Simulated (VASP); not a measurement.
# SrTl (Pm-3m) in VASP: a series of runs

SrTl is run at these levels: r2SCAN; tasks: single point.

Everything below comes from runs of VASP 6.6.1. Logs are shortened: lines on timing, memory, paths and dates and some standing lists are left out, and cuts for length are marked.

## 1. The cell of the first run

It takes space group Pm-3m (No. 221, cubic). The conventional cell has a = 4.066 Å, b = 4.066 Å, c = 4.066 Å, α = 90.00°, β = 90.00°, γ = 90.00°. Within 4.6 Å of Sr (site symmetry m-3m) lie 8 Tl at 3.52 Å and 6 Sr at 4.07 Å. Tl (site symmetry m-3m) has 8 Sr at 3.52 Å and 6 Tl at 4.07 Å within 4.6 Å.

## 2. Single point, r2SCAN

POSCAR

```
SrTl
1.0
    4.0659298862      0.0000000000      0.0000000000
    0.0000000000      4.0659298862      0.0000000000
    0.0000000000      0.0000000000      4.0659298862
Sr Tl
1 1
Direct
    0.0000000000      0.0000000000      0.0000000000
    0.5000000000      0.5000000000      0.5000000000
```

INCAR.step1

```
  PREC = Accurate
  ENCUT = 520
  ISMEAR = -1
  SIGMA = 0.1
  LREAL = False
  LASPH = True
  NELM = 80
  NBANDS = 18
  GGA = PE
  ALGO = Normal
  EDIFF = 1E-4
  LWAVE = True
  LCHARG = False
```

INCAR.step2

```
  PREC = Accurate
  ENCUT = 520
  EDIFF = 1E-7
  ISMEAR = -1
  SIGMA = 0.1
  LREAL = False
  LASPH = True
  NELM = 80
  ALGO = Normal
  ISIF = 2
  LWAVE = False
  LCHARG = False
  METAGGA = R2SCAN
  LMIXTAU = True
  NBANDS = 18
  ISTART = 1
```

KPOINTS

```
Automatic mesh
0
Gamma
  8 8 8
```

Potentials or basis: VASP PAW PBE potentials, release 64 (Sr_sv, Tl_d).

On the command line:

```console
$ cat potpaw_PBE.64/Sr_sv/POTCAR potpaw_PBE.64/Tl_d/POTCAR > POTCAR
$ cp INCAR.step1 INCAR
$ mpirun -np 1 vasp_std > vasp.out
$ cp INCAR.step2 INCAR
$ mpirun -np 1 vasp_std > vasp.out
```

OUTCAR:

```text
PREC = Accurate
   ENCUT = 520
   EDIFF = 1E-7
   ISMEAR = -1
   LREAL = False
   LASPH = True
   NELM = 80
   ISIF = 2
   METAGGA = R2SCAN
   ISTART = 1

 ion  position               nearest neighbor table
   1  0.000  0.000  0.000-   2 3.52   2 3.52   2 3.52   2 3.52   2 3.52   2 3.52   2 3.52   2 3.52

   2  0.500  0.500  0.500-   1 3.52   1 3.52   1 3.52   1 3.52   1 3.52   1 3.52   1 3.52   1 3.52

  LATTYP: Found a simple cubic cell.
 ALAT       =     4.0659298862

  Lattice vectors:

 A1 = (   4.0659298862,   0.0000000000,   0.0000000000)
 A2 = (   0.0000000000,   4.0659298862,   0.0000000000)
 A3 = (   0.0000000000,   0.0000000000,   4.0659298862)

Analysis of symmetry for initial positions (statically):
=====================================================================
 Subroutine PRICEL returns:
 Original cell was already a primitive cell.

 Routine SETGRP: Setting up the symmetry group for a
 simple cubic supercell.

 Subroutine GETGRP returns: Found 48 space group operations
 (whereof 48 operations were pure point group operations)
 out of a pool of 48 trial point group operations.

The static configuration has the point symmetry O_h .

Analysis of symmetry for dynamics (positions and initial velocities):
=====================================================================
 Subroutine PRICEL returns:
 Original cell was already a primitive cell.

 Routine SETGRP: Setting up the symmetry group for a
 simple cubic supercell.

 Subroutine GETGRP returns: Found 48 space group operations
 (whereof 48 operations were pure point group operations)
 out of a pool of 48 trial point group operations.

The dynamic configuration has the point symmetry O_h .

 Subroutine INISYM returns: Found 48 space group operations
 (whereof 48 operations are pure point group operations),
 and found     1 'primitive' translations

----------------------------------------------------------------------------------------

                                     Primitive cell

  volume of cell :      67.2171

  direct lattice vectors                    reciprocal lattice vectors
     4.065929886  0.000000000  0.000000000     0.245946199  0.000000000  0.000000000
     0.000000000  4.065929886  0.000000000     0.000000000  0.245946199  0.000000000
     0.000000000  0.000000000  4.065929886     0.000000000  0.000000000  0.245946199

  length of vectors
     4.065929886  4.065929886  4.065929886     0.245946199  0.245946199  0.245946199

  position of ions in fractional coordinates (direct lattice)
     0.000000000  0.000000000  0.000000000
     0.500000000  0.500000000  0.500000000

  ion indices of the primitive-cell ions
   primitive index   ion index
                 1           1
                 2           2

----------------------------------------------------------------------------------------

 KPOINTS: Automatic mesh

Automatic generation of k-mesh.
 Grid dimensions read from file:
 generate k-points for:    8    8    8

 Generating k-lattice:

  Cartesian coordinates                     Fractional coordinates (reciprocal lattice)
     0.030743275  0.000000000  0.000000000     0.125000000  0.000000000  0.000000000
     0.000000000  0.030743275  0.000000000     0.000000000  0.125000000  0.000000000
     0.000000000  0.000000000  0.030743275     0.000000000  0.000000000  0.125000000

  Length of vectors
     0.030743275  0.030743275  0.030743275

  Shift w.r.t. Gamma in fractional coordinates (k-lattice)
     0.000000000  0.000000000  0.000000000

 Subroutine IBZKPT returns following result:
 ===========================================

 Found     35 irreducible k-points:

 Following reciprocal coordinates:
            Coordinates               Weight
  0.000000  0.000000  0.000000      1.000000
  0.125000  0.000000  0.000000      6.000000
  0.250000  0.000000  0.000000      6.000000
  0.375000  0.000000  0.000000      6.000000
  0.500000  0.000000  0.000000      3.000000
  0.125000  0.125000  0.000000     12.000000
[... 16 lines left out ...]
  0.375000  0.375000  0.125000     24.000000
  0.500000  0.375000  0.125000     24.000000
 [... further k-points ...]
   k-points           NKPTS =     35   k-points in BZ     NKDIM =     35   number of bands    NBANDS=     18
   number of dos      NEDOS =    301   number of ions     NIONS =      2
   total plane-waves  NPLWV =  27000
   dimension x,y,z NGX =    30 NGY =   30 NGZ =   30
   dimension x,y,z NGXF=    60 NGYF=   60 NGZF=   60
   ions per type =               1   1
   NGX,Y,Z   is equivalent  to a cutoff of  12.27, 12.27, 12.27 a.u.
   NGXF,Y,Z  is equivalent  to a cutoff of  24.53, 24.53, 24.53 a.u.
 SYSTEM =  unknown system
   PREC   = accura    normal or accurate (medium, high low for compatibility)
   ISTART =      1    job   : 0-new  1-cont  2-samecut
   ICHARG =      0    charge: 1-file 2-atom 10-const
   ISPIN  =      1    spin polarized calculation?
   LNONCOLLINEAR =      F non collinear calculations
   LSORBIT =      F    spin-orbit coupling
   LASPH  =      T    aspherical Exc in radial PAW
   ENCUT  =  520.0 eV  38.22 Ry    6.18 a.u.   7.56  7.56  7.56*2*pi/ulx,y,z
   NELM   =     80;   NELMIN=  2; NELMDL=  0     # of ELM steps
   EDIFF  = 0.1E-06   stopping-criterion for ELM
   LREAL  =      F    real-space projection
   EDIFFG = 0.1E-05   stopping-criterion for IOM
   NSW    =      0    number of steps for IOM
   IBRION =     -1    ionic relax: 0-MD 1-quasi-New 2-CG
   NFREE  =      0    steps in history (QN), initial steepest desc. (CG)
   ISIF   =      2    stress and relaxation
   ISYM   =      2    0-nonsym 1-usesym 2-fastsym
   POTIM  = 0.5000    time-step for ionic-motion
   TEBEG  =    0.0;   TEEND  =   0.0 temperature during run
   PSTRESS=    0.0 pullay stress
   NELECT =      23.0000    total number of electrons
   NUPDOWN=      -1.0000    fix difference up-down
   EMIN   =  10.00;   EMAX   =-10.00  energy-range for DOS
   EFERMI =   0.00;   METHOD = LEGACY
   ISMEAR =    -1;   SIGMA  =   0.10  broadening in eV -4-tet -1-fermi 0-gaus
   EFERMI_NEDOS =   21; number of points for ismear=-14 and -15
   IALGO  =     38    algorithm
   IMIX   =      4    mixing-type and parameters
     AMIX     =   0.40;   BMIX     =  1.00
     AMIX_MAG =   1.60;   BMIX_MAG =  1.00
  volume/ion in A,a.u.               =      33.61       226.80
  Fermi-wavevector in a.u.,A,eV,Ry     =   1.145049  2.163830 17.839117  1.311138
  Thomas-Fermi vector in A             =   2.281739
   LORBIT       =      0    0 simple, 1 ext, 2 COOP (PROOUT), +10 PAW based schemes
   METAGGA = R2SCAN    functional components
   LHFCALC =     F    Hartree Fock is set to
   AEXX    =    0.0000 exact exchange contribution
   IVDW    =     0    specifies the selected vdW correction
   LEPSILON=     F    determine dielectric tensor
   LRPA    =     F    only Hartree local field effects (RPA)
 non-spin polarized calculation
  energy-cutoff  :      520.00
  volume of cell :       67.22
 maximum number of plane-waves:      1856
   NGX = 15   NGY = 15   NGZ = 15

 number of electron      22.9999996 magnetization

 Free energy of the ion-electron system (eV)
  ---------------------------------------------------
  ext. energy  EPLUGINS =         0.00000000
  ---------------------------------------------------
  free energy    TOTEN  =       -69.33715870 eV

  energy without entropy =      -69.29404695  energy(sigma->0) =      -69.31560282

 E-fermi :   4.2681     XC(G=0):  -9.7965

 val. band max:        4.1683718284   @ k =   0.2500   0.2500   0.0000
 cond. band min:       4.3213180298   @ k =   0.3750   0.2500   0.1250
 fundamental gap:      0.1529462014
 Fermi energy:         4.2680810057

 k-point     1 :       0.0000    0.0000    0.0000
  band No.  band energies     occupation
      1     -33.0625      2.00000
      2     -14.3949      2.00000
      3     -14.3949      2.00000
      4     -14.3949      2.00000
      5      -7.6380      2.00000
      6      -7.6380      2.00000
[... 10 lines left out ...]
     17       9.6630      0.00000
     18       9.6630      0.00000

 k-point     2 :       0.1250    0.0000    0.0000
  band No.  band energies     occupation
      1     -33.0611      2.00000
      2     -14.4254      2.00000
      3     -14.3931      2.00000
      4     -14.3931      2.00000
      5      -7.6356      2.00000
      6      -7.6142      2.00000
[... 10 lines left out ...]
     17       9.9990      0.00000
     18      10.0167      0.00000

 k-point     3 :       0.2500    0.0000    0.0000
  band No.  band energies     occupation
      1     -33.0576      2.00000
      2     -14.4978      2.00000
      3     -14.3886      2.00000
      4     -14.3886      2.00000
      5      -7.6298      2.00000
      6      -7.5569      2.00000
[... 10 lines left out ...]
     17      10.8066      0.00000
     18      10.8066      0.00000

 k-point     4 :       0.3750    0.0000    0.0000
  band No.  band energies     occupation
      1     -33.0541      2.00000
      2     -14.5686      2.00000
      3     -14.3842      2.00000
      4     -14.3842      2.00000
      5      -7.6240      2.00000
      6      -7.5389      2.00000
[... 10 lines left out ...]
     17      11.6472      0.00000
     18      11.8192      0.00000

 k-point     5 :       0.5000    0.0000    0.0000
  band No.  band energies     occupation
      1     -33.0526      2.00000
      2     -14.5975      2.00000
      3     -14.3824      2.00000
      4     -14.3824      2.00000
      5      -7.6215      2.00000
      6      -7.5428      2.00000
[... 10 lines left out ...]
     17      10.9921      0.00000
     18      11.3241      0.00000

 k-point     6 :       0.1250    0.1250    0.0000
  band No.  band energies     occupation
      1     -33.0597      2.00000
      2     -14.4270      2.00000
      3     -14.4187      2.00000
      4     -14.3910      2.00000
      5      -7.6230      2.00000
      6      -7.6009      2.00000
[... 10 lines left out ...]
     17       9.3884      0.00000
     18      10.4881      0.00000

 k-point     7 :       0.2500    0.1250    0.0000
  band No.  band energies     occupation
      1     -33.0562      2.00000
      2     -14.4940      2.00000
      3     -14.4162      2.00000
      4     -14.3860      2.00000
      5      -7.6141      2.00000
      6      -7.5477      2.00000
[... 10 lines left out ...]
     17       9.7858      0.00000
     18      11.1899      0.00000

 k-point     8 :       0.3750    0.1250    0.0000
  band No.  band energies     occupation
      1     -33.0527      2.00000
      2     -14.5630      2.00000
      3     -14.4104      2.00000
      4     -14.3811      2.00000
      5      -7.6086      2.00000
      6      -7.5521      2.00000
[... 10 lines left out ...]
     17      10.4980      0.00000
     18      11.9580      0.00000
[... 229 lines left out ...]
     17      10.5345      0.00000
     18      11.9052      0.00000

 k-point    20 :       0.2500    0.2500    0.1250
  band No.  band energies     occupation
      1     -33.0514      2.00000
      2     -14.4867      2.00000
      3     -14.4732      2.00000
      4     -14.4067      2.00000
      5      -7.5671      2.00000
      6      -7.5616      2.00000
[... 10 lines left out ...]
     17      10.0255      0.00000
     18      11.2330      0.00000

 k-point    21 :       0.3750    0.2500    0.1250
  band No.  band energies     occupation
      1     -33.0480      2.00000
      2     -14.5451      2.00000
      3     -14.4699      2.00000
      4     -14.3999      2.00000
      5      -7.5851      2.00000
      6      -7.5580      2.00000
[... 10 lines left out ...]
     17      10.2553      0.00000
     18      11.2497      0.00000

 k-point    22 :       0.5000    0.2500    0.1250
  band No.  band energies     occupation
      1     -33.0466      2.00000
      2     -14.5713      2.00000
      3     -14.4662      2.00000
      4     -14.3970      2.00000
      5      -7.5950      2.00000
      6      -7.5579      2.00000
[... 10 lines left out ...]
     17      10.5732      0.00000
     18      11.4466      0.00000

 k-point    23 :       0.3750    0.3750    0.1250
  band No.  band energies     occupation
      1     -33.0447      2.00000
      2     -14.5352      2.00000
      3     -14.5287      2.00000
      4     -14.3923      2.00000
      5      -7.6093      2.00000
      6      -7.5637      2.00000
[... 10 lines left out ...]
     17      10.4188      0.00000
     18      10.8621      0.00000

 k-point    24 :       0.5000    0.3750    0.1250
  band No.  band energies     occupation
      1     -33.0433      2.00000
      2     -14.5572      2.00000
      3     -14.5266      2.00000
      4     -14.3892      2.00000
      5      -7.6195      2.00000
      6      -7.5672      2.00000
[... 10 lines left out ...]
     17      10.6073      0.00000
     18      11.2329      0.00000

 [... further k-points ...]
[... 5 lines left out ...]
  --------------------------------------------------------------------------------------
  -------------------------------------------------------------------------------------
  Total        0.0046526      0.0046526      0.0046526      0.0000000      0.0000000     -0.0000000
  in kB        0.1108991      0.1108991      0.1108991      0.0000000      0.0000000     -0.0000000
  external PRESSURE =       0.1108991 kB  Pullay stress =       0.0000000 kB

 VOLUME and BASIS-vectors are now :
 -----------------------------------------------------------------------------
  energy-cutoff  :      520.00
  volume of cell :       67.22
      direct lattice vectors                 reciprocal lattice vectors
     4.065929886  0.000000000  0.000000000     0.245946199  0.000000000  0.000000000
     0.000000000  4.065929886  0.000000000     0.000000000  0.245946199  0.000000000
     0.000000000  0.000000000  4.065929886     0.000000000  0.000000000  0.245946199

 POSITION                                       TOTAL-FORCE (eV/Angst)
 -----------------------------------------------------------------------------------
      0.00000      0.00000      0.00000         0.000000      0.000000      0.000000
      2.03296      2.03296      2.03296         0.000000      0.000000      0.000000
 -----------------------------------------------------------------------------------
    total drift:                                0.000000      0.000000      0.000000

  FREE ENERGIE OF THE ION-ELECTRON SYSTEM (eV)
  ---------------------------------------------------
  free  energy   TOTEN  =       -69.3371586966 eV

  energy  without entropy=      -69.2940469473  energy(sigma->0) =      -69.31560282
```

Wall time 64 s (1 thread of Intel Xeon 6975P-C (Granite Rapids), shared host); peak memory 0.19 GiB.

Results:

```
Free energy            : -69.3372 eV
Pressure               : 0.0 GPa
Band gap on the k mesh : zero (an odd number of electrons rules out a gap without spin polarisation)
```

Levels at points of the mesh, in eV from the Fermi level:
```csv
k point,band 9,band 10,band 11,band 12,band 13,band 14,band 15,band 16
"(0.00, 0.00, 0.00)",-11.78,-8.22,1.53,1.53,2.94,2.94,2.94,4.95
"(0.50, 0.00, 0.00)",-11.74,-6.72,-2.98,1.78,1.78,1.98,5.40,6.21
"(0.50, 0.50, 0.00)",-11.65,-6.23,-0.95,-0.95,1.34,4.02,4.02,4.86
"(0.50, 0.50, 0.50)",-11.65,-4.91,-1.50,-1.50,-1.50,4.71,4.71,4.71
```

Caveat: the PAW data sets were made with another functional, which shifts forces and pressure a little; spin-orbit coupling is left out, which moves the levels of the heavy elements.

## 3. Single point, r2SCAN

POSCAR

```
SrTl
1.0
    4.0659298900      0.0000000000      0.0000000000
    0.0000000000      4.0659298900      0.0000000000
    0.0000000000      0.0000000000      4.0659298900
Sr Tl
1 1
Direct
    0.0000000000      0.0000000000      0.0000000000
    0.5000000000      0.5000000000      0.5000000000
```

INCAR.step1

```
SYSTEM = SrTl
PREC     = Accurate       ! precision mode
ENCUT    = 520            ! plane-wave cutoff, eV
ISMEAR   = -1             ! smearing method
SIGMA    = 0.1            ! smearing width, eV
LREAL    = .False.        ! projectors in reciprocal space
LASPH    = .True.         ! aspherical terms in the spheres
NELM     = 100            ! most SCF steps
NBANDS   = 18             ! bands
GGA      = PE             ! functional
ALGO     = Normal         ! electronic algorithm
EDIFF    = 1E-4           ! SCF threshold, eV
LWAVE    = .True.         ! write WAVECAR
LCHARG   = .False.        ! write CHGCAR
```

INCAR.step2

```
SYSTEM = SrTl
PREC     = Accurate       ! precision mode
ENCUT    = 520            ! plane-wave cutoff, eV
EDIFF    = 1E-7           ! SCF threshold, eV
ISMEAR   = -1             ! smearing method
SIGMA    = 0.1            ! smearing width, eV
LREAL    = .False.        ! projectors in reciprocal space
LASPH    = .True.         ! aspherical terms in the spheres
NELM     = 100            ! most SCF steps
ALGO     = Normal         ! electronic algorithm
ISIF     = 2              ! what is computed and relaxed
LWAVE    = .False.        ! write WAVECAR
LCHARG   = .True.         ! write CHGCAR
METAGGA  = R2SCAN         ! meta-GGA
LMIXTAU  = .True.       
LELF     = .True.         ! ELF
LVHAR    = .True.       
NBANDS   = 18             ! bands
ISTART   = 1
```

KPOINTS

```
regular mesh
0
Gamma
  8 8 8
  0 0 0
```

Potentials or basis: VASP PAW PBE potentials, release 64 (Sr_sv, Tl_d).

On the command line:

```console
$ cat potpaw_PBE.64/Sr_sv/POTCAR potpaw_PBE.64/Tl_d/POTCAR > POTCAR
$ cp INCAR.step1 INCAR
$ mpirun -np 1 vasp_std > vasp.out
$ cp INCAR.step2 INCAR
$ mpirun -np 1 vasp_std > vasp.out
```

It took 68 s on 1 thread of Intel Xeon 6975P-C (Granite Rapids), shared host; peak memory 0.2 GiB.

It converged, with:

```
Free energy            : -69.3372 eV
Pressure               : 0.0 GPa
Band gap on the k mesh : zero (an odd number of electrons rules out a gap without spin polarisation)
```

Levels at points of the mesh, in eV from the Fermi level:
```tsv
k point	band 10	band 11	band 12	band 13	band 14	band 15
(0.00, 0.00, 0.00)	-8.22	1.53	1.53	2.94	2.94	2.94
(0.50, 0.00, 0.00)	-6.72	-2.98	1.78	1.78	1.98	5.40
(0.50, 0.50, 0.00)	-6.23	-0.95	-0.95	1.34	4.02	4.02
(0.50, 0.50, 0.50)	-4.91	-1.50	-1.50	-1.50	4.71	4.71
```

Caveat: the PAW data sets were made with another functional, which shifts forces and pressure a little; spin-orbit coupling is left out, which moves the levels of the heavy elements.
